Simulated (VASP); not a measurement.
# BeTe: convergence, density of states

BeTe, F-43m (no. 216), 2 atoms in the cell. SCAN; PAW potentials Te, Be (PBE set). VASP 6.6.1.

Wanted: density of states by 0.5 eV bins within 8 %; centre of the states within 12 eV below the valence top within 0.03 eV.

What the run is for: density of states; Accuracy asked: standard.

POSCAR:
```
BeTe
1.0
    0.0000000000      2.7700000000      2.7700000000
    2.7700000000      0.0000000000      2.7700000000
    2.7700000000      2.7700000000      0.0000000000
Te Be
1 1
Direct
    0.7500000000      0.7500000000      0.7500000000
    0.0000000000      0.0000000000      0.0000000000
```

The series start from Plane-wave cutoff (eV): 290; k-point mesh: 11 × 11 × 11; Energy points (NEDOS): 2001; Occupations for the DOS: ISMEAR=-5; Electronic threshold (eV): 1e-6; Precision mode (PREC): Accurate. Each series keeps the choices made before it, and each single choice may use up half of a tolerance.

## Plane-wave cutoff (eV)

| Plane-wave cutoff (eV) | Density of states by 0.5 eV bins, largest deviation against the largest value | Centre of the states within 12 eV below the valence top (eV) | SCF iterations | Time (s) |
|---|---|---|---|---|
| 200 | 2.4 % | -4.854 | 23 | 34 |
| 250 | 1.2 % | -4.860 | 25 | 62 |
| 290 | 2.3 % | -4.855 | 20 | 38 |
| 320 | 1.4 % | -4.844 | 20 | 48 |
| 400 | 0.14 % | -4.845 | 20 | 113 |
| 500 (reference) | 0 % | -4.845 | 20 | 146 |

Chosen: 200, the loosest value from which every tighter one stays within half of the tolerance.

## k-point mesh

| k-point mesh | Density of states by 0.5 eV bins, largest deviation against the largest value | Centre of the states within 12 eV below the valence top (eV) | SCF iterations | Time (s) |
|---|---|---|---|---|
| 5 × 5 × 5 | 35 % | -4.897 | 27 | 16 |
| 6 × 6 × 6 | 23 % | -4.882 | 25 | 19 |
| 8 × 8 × 8 | 9.5 % | -4.861 | 22 | 22 |
| 9 × 9 × 9 | 7.3 % | -4.851 | 23 | 26 |
| 11 × 11 × 11 | 3.1 % | -4.854 | 23 | 34 |
| 14 × 14 × 14 | 1.1 % | -4.849 | 23 | 63 |
| 17 × 17 × 17 | 0.38 % | -4.852 | 23 | 104 |
| 20 × 20 × 20 (reference) | 0 % | -4.849 | 23 | 153 |

Chosen: 11 × 11 × 11.

## Energy points (NEDOS)

| Energy points (NEDOS) | Density of states by 0.5 eV bins, largest deviation against the largest value | Centre of the states within 12 eV below the valence top (eV) | SCF iterations | Time (s) |
|---|---|---|---|---|
| 301 | 3.3 % | -4.854 | 23 | 37 |
| 501 | 1.2 % | -4.884 | 23 | 36 |
| 1001 | 0.65 % | -4.860 | 23 | 40 |
| 2001 | 0.32 % | -4.854 | 23 | 34 |
| 4001 (reference) | 0 % | -4.855 | 23 | 52 |

Chosen: 1001.

Taking the looser value saves no time here.

## Occupations for the DOS

| Occupations for the DOS | Density of states by 0.5 eV bins, largest deviation against the largest value | Centre of the states within 12 eV below the valence top (eV) | SCF iterations | Time (s) |
|---|---|---|---|---|
| ISMEAR=-5 | 0 % | -4.860 | 23 | 40 |
| ISMEAR=-4 | 0 % | -4.860 | 23 | 50 |
| ISMEAR=0 SIGMA=0.05 | 5.4 % | -4.821 | 23 | 53 |
| ISMEAR=0 SIGMA=0.1 | 6.7 % | -4.825 | 23 | 44 |
| ISMEAR=-15 SIGMA=0.025 | 1.7 % | -4.835 | 23 | 46 |

Chosen: ISMEAR=-5; no other choice that stays within half of the tolerance saves 30 % of the time.

## Electronic threshold (eV)

| Electronic threshold (eV) | Density of states by 0.5 eV bins, largest deviation against the largest value | Centre of the states within 12 eV below the valence top (eV) | SCF iterations | Time (s) |
|---|---|---|---|---|
| 0.001 | 3.4 % | -4.842 | 11 | 19 |
| 0.0001 | 0.4 % | -4.861 | 16 | 25 |
| 1e-5 | 0.053 % | -4.860 | 22 | 33 |
| 1e-6 (reference) | 0 % | -4.860 | 23 | 40 |

Chosen: 0.0001.

## Precision mode (PREC)

| Precision mode (PREC) | Density of states by 0.5 eV bins, largest deviation against the largest value | Centre of the states within 12 eV below the valence top (eV) | SCF iterations | Time (s) |
|---|---|---|---|---|
| Normal | 3.2 % | -4.854 | 15 | 9.8 |
| Accurate (reference) | 0 % | -4.861 | 16 | 25 |

Chosen: Normal.

## All choices together

| Input | Density of states by 0.5 eV bins, largest deviation against the largest value | Centre of the states within 12 eV below the valence top (eV) | Time (s) |
|---|---|---|---|
| defaults for smearing, thresholds and mesh (naive) | 81 % | -4.805 | 2.9 |
| chosen settings | 5.1 % | -4.854 | 9.8 |
| reference settings throughout | 0 % | -4.849 | 560 |

The tolerance is met.

## The input

INCAR:
```
METAGGA = SCAN
ISMEAR = -5
LWAVE = False
LCHARG = False
NBANDS = 20
PREC = Normal
LASPH = True
LREAL = False
ALGO = Normal
EDIFF = 1E-4
NELM = 120
GGA_COMPAT = False
ENCUT = 200
EFERMI = MIDGAP
LMIXTAU = True
NEDOS = 1001
LORBIT = 11
```

KPOINTS:
```
Automatic mesh
0
Gamma
  11 11 11
  0 0 0
```

Commands:
```
cat potpaw_PBE.64/Te/POTCAR potpaw_PBE.64/Be/POTCAR > POTCAR
mpirun -np 1 vasp_std > vasp.out
```

Limits: The window of 12 eV cuts through a band, so the centre of the states depends on that edge.

The chosen input took VASP 6.6.1 9.8 s on 1 core (Intel Xeon 6975P-C (Granite Rapids)), a shared host.

## An input that fails: broad smearing on a coarse energy grid, with further changes

It runs to its end, but against the unchanged starting input it is off by 39 % in the density of states by 0.5 eV bins, 0.170 eV in the centre of the states within 12 eV below the valence top.

Changes against the starting input:
```
- ISMEAR = -5
- NELM = 120
- NEDOS = 2001
+ ISMEAR = 0
+ NELM = 50
+ NEDOS = 301
+ SIGMA = 0.5
```
